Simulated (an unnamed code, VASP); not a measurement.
**Ni (Nickel) in two plane-wave programs**

One calculation is typed for both programs; each brings its own data sets and cutoff. How far apart do they land? The cell is taken from a series of runs on this material, whose earlier steps may have relaxed or scaled it; both programs get it as it stands.

Calculated with the unnamed code; plane waves, with VASP 6.6.1 beside it; single point at LDA.

**1. Set-up**

It takes space group Fm-3m (No. 225, cubic). Conventional cell: a = 3.524 Å, b = 3.524 Å, c = 3.524 Å, α = 90.00°, β = 90.00°, γ = 90.00°. Nearest to Ni lie 12 Ni at 2.49 Å.

As a file:

```cif
data_structure
_symmetry_space_group_name_H-M 'Fm-3m'
_symmetry_Int_Tables_number 225
_cell_length_a 3.5239
_cell_length_b 3.5239
_cell_length_c 3.5239
_cell_angle_alpha 90.000
_cell_angle_beta 90.000
_cell_angle_gamma 90.000
_cell_volume 43.76
loop_
_atom_site_label
_atom_site_type_symbol
_atom_site_symmetry_multiplicity
_atom_site_Wyckoff_symbol
_atom_site_fract_x
_atom_site_fract_y
_atom_site_fract_z
_atom_site_occupancy
Ni1 Ni 4 a 0.00000 0.00000 0.00000 1
```

**2. The unnamed code: single point, LDA**

The unnamed code runs on its default PAW (the set named soft_2) files.

With cell and atoms fixed, the geometry can't cause a difference; cores, projectors, grids and the points listed under the comparison can.

input.yaml reads:

```yaml
crystal:
  lattice:
    - [0.0, 3.52387, 3.52387]
    - [1.761935, 1.761935, 3.52387]
    - [1.761935, 1.761935, 0.0]
  atoms:
    - { symbol: Ni, position: [0.0, 0.0, 0.0], spin: 1.0 }
    - { symbol: Ni, position: [0.5, 0.0, 0.0], spin: -1.0 }
hamiltonian:
  xc: lda
  pseudopotentials: { kind: paw }
magnetization:
  spin_polarized: true
kpoints:
  mp_grid: { grid: [11, 11, 11] }
scf:
  occupations: { method: methfessel_paxton, width: 0.2 }
  n_extra_bands: 7
output:
  forces: true
  stress: true
  eigenvalues: true
```

On the command line:

```console
$ dft run input.yaml --threads 2 --pin off --max-ram 4608MiB --backend cpu --events-out ev --progress --plain --runs-dir out
```

Numbers of over 12 decimals in the logs are rounded to 6 here.

Log:

```text
basis.fft_grid_basis auto: the FFT boxes are laid along the combinations [[1, -1, 0], [0, 1, -1], [0, 0, 1]] of the cell's own vectors, 2.492, 3.524 and 2.492 Å long. The dense box has 18×24×18 points. Along the cell's own vectors, as sized, it would have 36×30×18, 2.50 times as many. basis.fft_grid_basis: typed keeps the cell's own vectors: state it where this run's energies or levels are differenced outside the engine with another run's, or held beside a run that keeps those vectors.
scf.n_extra_bands = 7 over 18 filled bands (N_el = 36.0): the run solves 25 bands
Engine: dft, aarch64-unknown-linux-gnu
Pseudopotentials: kind: paw
Pseudopotential: Ni, paw, valence charge 18, recommended cutoff 420 eV (normal), Ni.paw
Functional definition: SPW92
  exchange = slater_x
  correlation = pw_c
Crystal: 2 atoms, lattice volume = 21.879 Å³
Basis set: ecut = 420 eV, 403 PW (Γ), FFT grids on a1−a2, a2−a3, a3
Bands: 25, of which v1, the nominal top of the filled ones, is band 18 counted from 1 (17 counted from 0)
Symmetry: 16 space group operations
Space group: P4/mmm (ITA 123), of the structure as read, at distance tolerance 2.8e-5 Å
Magnetic group: BNS 123.350 (UNI 1010), of the structure as read, at distance tolerance 2.8e-5 Å
k-points: 126 of 1331
Non-local potential: Ni, projectors of the file, l = 0: 3, l = 1: 2, l = 2: 3, l = 3: 1
PAW form: soft (Blöchl's): semilocal exchange-correlation on the pseudo side does not see the compensation charge
PAW frozen core: Ni, regenerated for the run's functional, and the local potential with it (the file was generated under x = pbe(κ = 0.804, μ = 0.219515), c = pbe(β = 0.066725))
PAW one-centre angular grid: Ni, 590 points (default); XC on 64 Gauss nodes
Initial density: superposition of atomic densities (chi_scale 0.1, normalization cell)
Starting moments: Σ|m| = 2 μB on 2 of 2 sites
Starting magnetic order: antiferromagnet; a translation exchanges its spin sublattices: spin-degenerate at every k-point
Initial wavefunctions: pseudopotential atomic-orbital guess
Functional: x = slater, c = lda
SCF iter   1: F=—  HF=-11545.416849 eV  |F-HF|=—  |Δ(HF+E_count)|=         —  Δρ=1.23e-1 (↑1.23e-1 ↓1.23e-1)  dr2=1.79e0  dr2_m=2.30e0  M=0.000 μB ∫|m|=0.458 μB  β_m=0.30  ethr=3.10e-3  ⟨swp⟩=4.7  Hψ=11384  notcnv=0  defer=60
Mixer restart at iter 1: flushing history
preconditioner: auto → none  [metal: Δε(μ)=0.006 eV  Ē_g=12.053 eV  σ=0.200 eV  W_gap=0.02  n_scr=6 (ndim 8)  ℏωp=35.5 eV  f_vac=0.000  D(μ)=6.09/eV (n_scr^D=122)  sad-step TF]
SCF iter   2: F=—  HF=-11544.865575 eV  |F-HF|=—  |Δ(HF+E_count)|=   5.51e-1  Δρ=7.97e-2 (↑7.97e-2 ↓7.97e-2)  dr2=2.78e-2  dr2_m=1.24e0  M=0.000 μB ∫|m|=0.407 μB  β_m=0.45  ethr=3.10e-3  ⟨swp⟩=2.4  Hψ=5711  notcnv=0  defer=188
SCF iter   3: F=—  HF=-11545.952117 eV  |F-HF|=—  |Δ(HF+E_count)|=    1.09e0  Δρ=5.16e-2 (↑5.16e-2 ↓5.16e-2)  dr2=2.94e-2  dr2_m=5.23e-1  M=0.000 μB ∫|m|=0.263 μB  β_m=0.70  ethr=7.71e-5  ⟨swp⟩=2.0  Hψ=6399  notcnv=0  defer=188
SCF iter   4: F=—  HF=-11546.629043 eV  |F-HF|=—  |Δ(HF+E_count)|=   6.77e-1  Δρ=1.13e-2 (↑1.13e-2 ↓1.13e-2)  dr2=5.69e-2  dr2_m=3.16e-3  M=0.000 μB ∫|m|=0.036 μB  β_m=0.85  ethr=7.71e-5  ⟨swp⟩=2.0  Hψ=5802  notcnv=0  defer=199
SCF iter   5: F=—  HF=-11546.614882 eV  |F-HF|=—  |Δ(HF+E_count)|=   1.42e-2  Δρ=2.77e-3 (↑2.77e-3 ↓2.77e-3)  dr2=3.75e-3  dr2_m=2.91e-5  M=0.000 μB ∫|m|=0.001 μB  β_m=0.89  ethr=7.71e-5  ⟨swp⟩=2.0  Hψ=5052  notcnv=0  defer=198
SCF iter   6: F=—  HF=-11546.615644 eV  |F-HF|=—  |Δ(HF+E_count)|=   7.62e-4  Δρ=8.54e-4 (↑8.54e-4 ↓8.54e-4)  dr2=3.23e-4  dr2_m=1.11e-5  M=0.000 μB ∫|m|=0.003 μB  β_m=0.95  ethr=1.04e-5  ⟨swp⟩=2.0  Hψ=4082  notcnv=0  defer=198
SCF iter   7: F=—  HF=-11546.615629 eV  |F-HF|=—  |Δ(HF+E_count)|=   1.51e-5  Δρ=1.75e-4 (↑1.75e-4 ↓1.75e-4)  dr2=7.39e-6  dr2_m=3.38e-6  M=0.000 μB ∫|m|=0.001 μB  β_m=0.97  ethr=8.98e-7  ⟨swp⟩=2.1  Hψ=4192  notcnv=0  defer=198
SCF iter   8: F=—  HF=-11546.550188 eV  |F-HF|=—  |Δ(HF+E_count)|=         —  Δρ=8.81e-4 (↑8.81e-4 ↓8.81e-4)  dr2=9.84e-5  dr2_m=2.47e-9  M=0.000 μB ∫|m|=0.000 μB  β_m=0.97  ethr=2.05e-8  ⟨swp⟩=2.5  Hψ=5034  notcnv=0  defer=198
Mixer restart at iter 8: flushing history
iteration 8: the input's own smearing fills from here on; a Gaussian of 0.2 eV has filled iterations ahead of it
[...]
preconditioner: auto → none  [metal: Δε(μ)=0.005 eV  Ē_g=13.085 eV  σ=0.100 eV  W_gap=0.01  n_scr=6 (ndim 8)  ℏωp=35.5 eV  f_vac=0.000  D(μ)=5.88/eV (n_scr^D=122)]
[...]
SCF 3 converged in 6 iterations: F = -11546.704344 eV  dr2 = 2.18e-9
  greatest PAW one-centre occupation: 1.002 electrons in one spin orbital (limit 2), on the Ni atom at site 1 (counted from 0), in its partial waves of l = 1
the translation (0.5, 0, 0) carries every atom to within crystal.symmetry.tolerance of an atom of its element with the starting moment reversed, but both spin channels are solved: the run starts from a saved state that isn't shown to keep it, or this solve from the single point that its walk made first
[...]
preconditioner: auto → none  [metal: Δε(μ)=0.009 eV  Ē_g=12.807 eV  σ=0.200 eV  W_gap=0.04  n_scr=6 (ndim 8)  ℏωp=35.5 eV  f_vac=0.000  D(μ)=3.89/eV (n_scr^D=66)]
SCF iter   2: F=—  HF=-11546.645926 eV  |F-HF|=—  |Δ(HF+E_count)|=   7.90e-5  S|Δr|=    0.00e0  Δρ=2.02e-3 (↑2.02e-3 ↓1.81e-3)  dr2=2.71e-5  dr2_m=6.82e-4  M=-1.209 μB ∫|m|=1.343 μB  β_m=0.65  ethr=1.78e-7  ⟨swp⟩=1.7  Hψ=7459  notcnv=0
SCF iter   3: F=—  HF=-11546.646328 eV  |F-HF|=—  |Δ(HF+E_count)|=   4.02e-4  S|Δr|=    0.00e0  Δρ=2.10e-3 (↑2.10e-3 ↓1.21e-3)  dr2=1.30e-3  dr2_m=4.26e-5  M=-1.217 μB ∫|m|=1.355 μB  β_m=0.44  ethr=7.52e-8  ⟨swp⟩=2.1  Hψ=11077  notcnv=0
SCF iter   4: F=—  HF=-11546.646069 eV  |F-HF|=—  |Δ(HF+E_count)|=   2.59e-4  S|Δr|=    0.00e0  Δρ=7.29e-4 (↑7.29e-4 ↓2.40e-4)  dr2=1.55e-4  dr2_m=1.54e-5  M=-1.216 μB ∫|m|=1.354 μB  β_m=0.39  ethr=7.52e-8  ⟨swp⟩=2.0  Hψ=11072  notcnv=0
SCF iter   5: F=—  HF=-11546.646065 eV  |F-HF|=—  |Δ(HF+E_count)|=   3.38e-6  S|Δr|=    0.00e0  Δρ=5.50e-4 (↑5.50e-4 ↓1.93e-4)  dr2=8.41e-5  dr2_m=9.62e-6  M=-1.216 μB ∫|m|=1.354 μB  β_m=0.37  ethr=7.52e-8  ⟨swp⟩=2.3  Hψ=8041  notcnv=0
SCF iter   6: F=—  HF=-11546.646062 eV  |F-HF|=—  |Δ(HF+E_count)|=   2.92e-6  S|Δr|=    0.00e0  Δρ=2.52e-4 (↑2.52e-4 ↓9.69e-5)  dr2=1.51e-5  dr2_m=2.60e-6  M=-1.216 μB ∫|m|=1.354 μB  β_m=0.69  ethr=7.52e-8  ⟨swp⟩=1.0  Hψ=6300  notcnv=0
SCF iter   7: F=—  HF=-11546.646062 eV  |F-HF|=—  |Δ(HF+E_count)|=   1.97e-7  S|Δr|=    0.00e0  Δρ=5.73e-5 (↑5.73e-5 ↓2.24e-5)  dr2=6.89e-7  dr2_m=1.45e-7  M=-1.216 μB ∫|m|=1.355 μB  β_m=0.65  ethr=4.20e-8  ⟨swp⟩=1.0  Hψ=6300  notcnv=0
SCF iter   8: F=-11546.646062 eV  HF=-11546.646062 eV  |F-HF|=5.30e-9  |Δ(HF+E_count)|=   2.26e-9  S|Δr|=    0.00e0  Δρ=6.13e-6 (↑6.13e-6 ↓2.87e-6)  dr2=7.01e-9  dr2_m=2.43e-9  M=-1.216 μB ∫|m|=1.355 μB  ethr=2.78e-10  ⟨swp⟩=3.0  Hψ=21206  notcnv=0
SCF 4 converged in 8 iterations: F = -11546.646062 eV  dr2 = 7.01e-9
  greatest PAW one-centre occupation: 1.002 electrons in one spin orbital (limit 2), on the Ni atom at site 0 (counted from 0), in its partial waves of l = 1
the translation (0.5, 0, 0) carries every atom to within crystal.symmetry.tolerance of an atom of its element with the starting moment reversed, but both spin channels are solved: the run starts from a saved state that isn't shown to keep it, or this solve from the single point that its walk made first
iter 1 solved again at ethr=1.52e-9 eV; its pass at ethr=3.10e-3 eV (dr2=5.47e-7 eV) is discarded
SCF iter   1: F=—  HF=-11546.704344 eV  |F-HF|=—  |Δ(HF+E_count)|=         —  Δρ=4.58e-6 (↑4.58e-6 ↓1.87e-6)  dr2=2.47e-9  dr2_m=4.67e-10  M=-1.184 μB ∫|m|=1.313 μB  β_m=0.30  ethr=1.52e-9  ⟨swp⟩=4.1  Hψ=43321  notcnv=0
preconditioner: auto → none  [metal: Δε(μ)=0.009 eV  Ē_g=12.807 eV  σ=0.100 eV  W_gap=0.02  n_scr=6 (ndim 8)  ℏωp=35.5 eV  f_vac=0.000  D(μ)=3.53/eV (n_scr^D=58)]
SCF iter   2: F=-11546.704344 eV  HF=-11546.704344 eV  |F-HF|=1.10e-8  |Δ(HF+E_count)|=   3.98e-8  Δρ=6.07e-6 (↑6.07e-6 ↓2.42e-6)  dr2=1.15e-8  dr2_m=9.13e-10  M=-1.184 μB ∫|m|=1.313 μB  ethr=6.87e-12  ⟨swp⟩=3.0  Hψ=16209  notcnv=0
SCF 5 converged in 2 iterations: F = -11546.704344 eV  dr2 = 1.15e-8
WARN: the starting moments were not kept: 1 of 2 ended reversed and 1 kept their direction, counting a site from 0.1 of the cell's largest site moment. The largest reversed, site 0 (counted from 0, in the order of the report's site_moments_mub), started with +1.0 μB and closes at -6.4e-1 μB in its sphere. The starting moments cancel, and the net magnetisation is 1.3e0 μB in size, over 0.1 of its absolute magnetisatio [...]
this state was not tested for a lower state beside it, because cold or Methfessel-Paxton smearing, or corrected tetrahedra, fill the levels in a way that the test cannot read (fill_not_monotonic; see scf.lower_state_search)
SCF converged after 8 iterations
Magnetization: -1.2160 μB (17.3920 up, 18.6080 down)
Absolute magnetization: 1.3564 μB (∫|ρ↑−ρ↓|, with the PAW one-centre terms)
Spin contamination: 0.0091 ħ² per cell (⟨S²⟩ above its minimum at these occupations)
Per-site moments (μB) at R_I (Å): [(-0.638243, 1.027848), (-0.638223, 1.027848)]
Free energy (F): -11546.646062 eV
Harris-Foulkes:  -11546.646062 eV  (|F-HF|=5.30e-9)
Internal energy: -11546.641205 eV  (E = F + TS)
E sigma→0 (E₀):  -11546.644848 eV
Entropy (-TS):   -0.004857 eV (-2.429 meV/atom)
Fermi energy:    17.582414 eV
--- Per-component energies (eV) ---
  E_band       = -580.504352
  E_kinetic    = 565.348492
  E_local      = -6895.834400  (includes V_loc(G=0)·N_el)
  E_nonlocal   = 1276.784286
  E_hartree    = 2870.951168
  E_xc         = -168.942384
  E_vxc        = -218.693688  (∫ρ·V_xc dr)
  E_paw        = -3125.614732  (= ΣΔE_a)
  E_vpaw       = -1050.011457  (= ΣTr[D̂ρ^β])
  E_aug_tail   = 0.001013  (compensation charges beyond the density's cutoff)
  E_ewald      = -6070.202889
  E_core_change = 0.868241  (= ΣΔE_core)
  E_smearing   = -0.004857  (= −TS)
  E_closure    = -0.000000  (closes the sum)
  Σ components = -11546.646062   (vs F -11546.646062, Δ=0.00e0)
--- Forces (eV/Å), atoms counted from 1 ---
  atom   1  Ni    -0.00000000     0.00000000     0.00000000
  atom   2  Ni    -0.00000000     0.00000000     0.00000000
  max |Σ_I F_I| component: 1.89e-29 eV/Å
--- Stress (GPa, compression-positive) ---
      -18.027745       0.000000       0.000000
        0.000000     -18.027745      -0.000000
        0.000000       0.000000     -18.007259
  P = ⅓ Tr σ = -18.0209 GPa (-180.209 kbar)
--- Band table (eV; the first three rows and the last of 252) ---
  k-point 0 ↑: bands = [... 14 lower, 16.9544, 16.9608, 17.7062, 17.9382, 17.9382, 19.9674, 26.9948, 32.2706, ... 3 higher]
  k-point 1 ↑: bands = [... 14 lower, 16.9254, 16.9317, 17.3084, 17.5644, 17.8770, 20.2008, 27.7907, 30.5965, ... 3 higher]
  k-point 2 ↑: bands = [... 14 lower, 16.2637, 16.9251, 16.9311, 17.1120, 17.8227, 20.3354, 27.8922, 29.9835, ... 3 higher]
  k-point 125 ↓: bands = [... 14 lower, 15.9118, 15.9118, 16.1870, 16.1870, 16.6605, 16.7627, 35.9256, 35.9256, ... 3 higher]
```

Elapsed: 61 s, on 2 threads of Arm Neoverse N1, shared host; peak memory 0.68 GiB.

Reading the cycles: dr2 is the Hartree energy of the density residual (eV), the measure of convergence; HF is the Harris–Foulkes estimate of the energy, which meets the free energy F at convergence.

The run ends at a pressure of -18.02 GPa.

(Continued in part 2 of 2.)

[Lines on the potential files, build, host, timing and source positions are cut from VASP's logs without a mark.]

[Logs are printed without paths, hosts, clocks, repeated set-up lines and the standing remarks that a program may print on its own settings, such as how far it seeks lower states.]

[Hosts, paths, dates, database ids (printed as entryN), source tags and the programs' standing remarks are cut or masked in the printed files.]
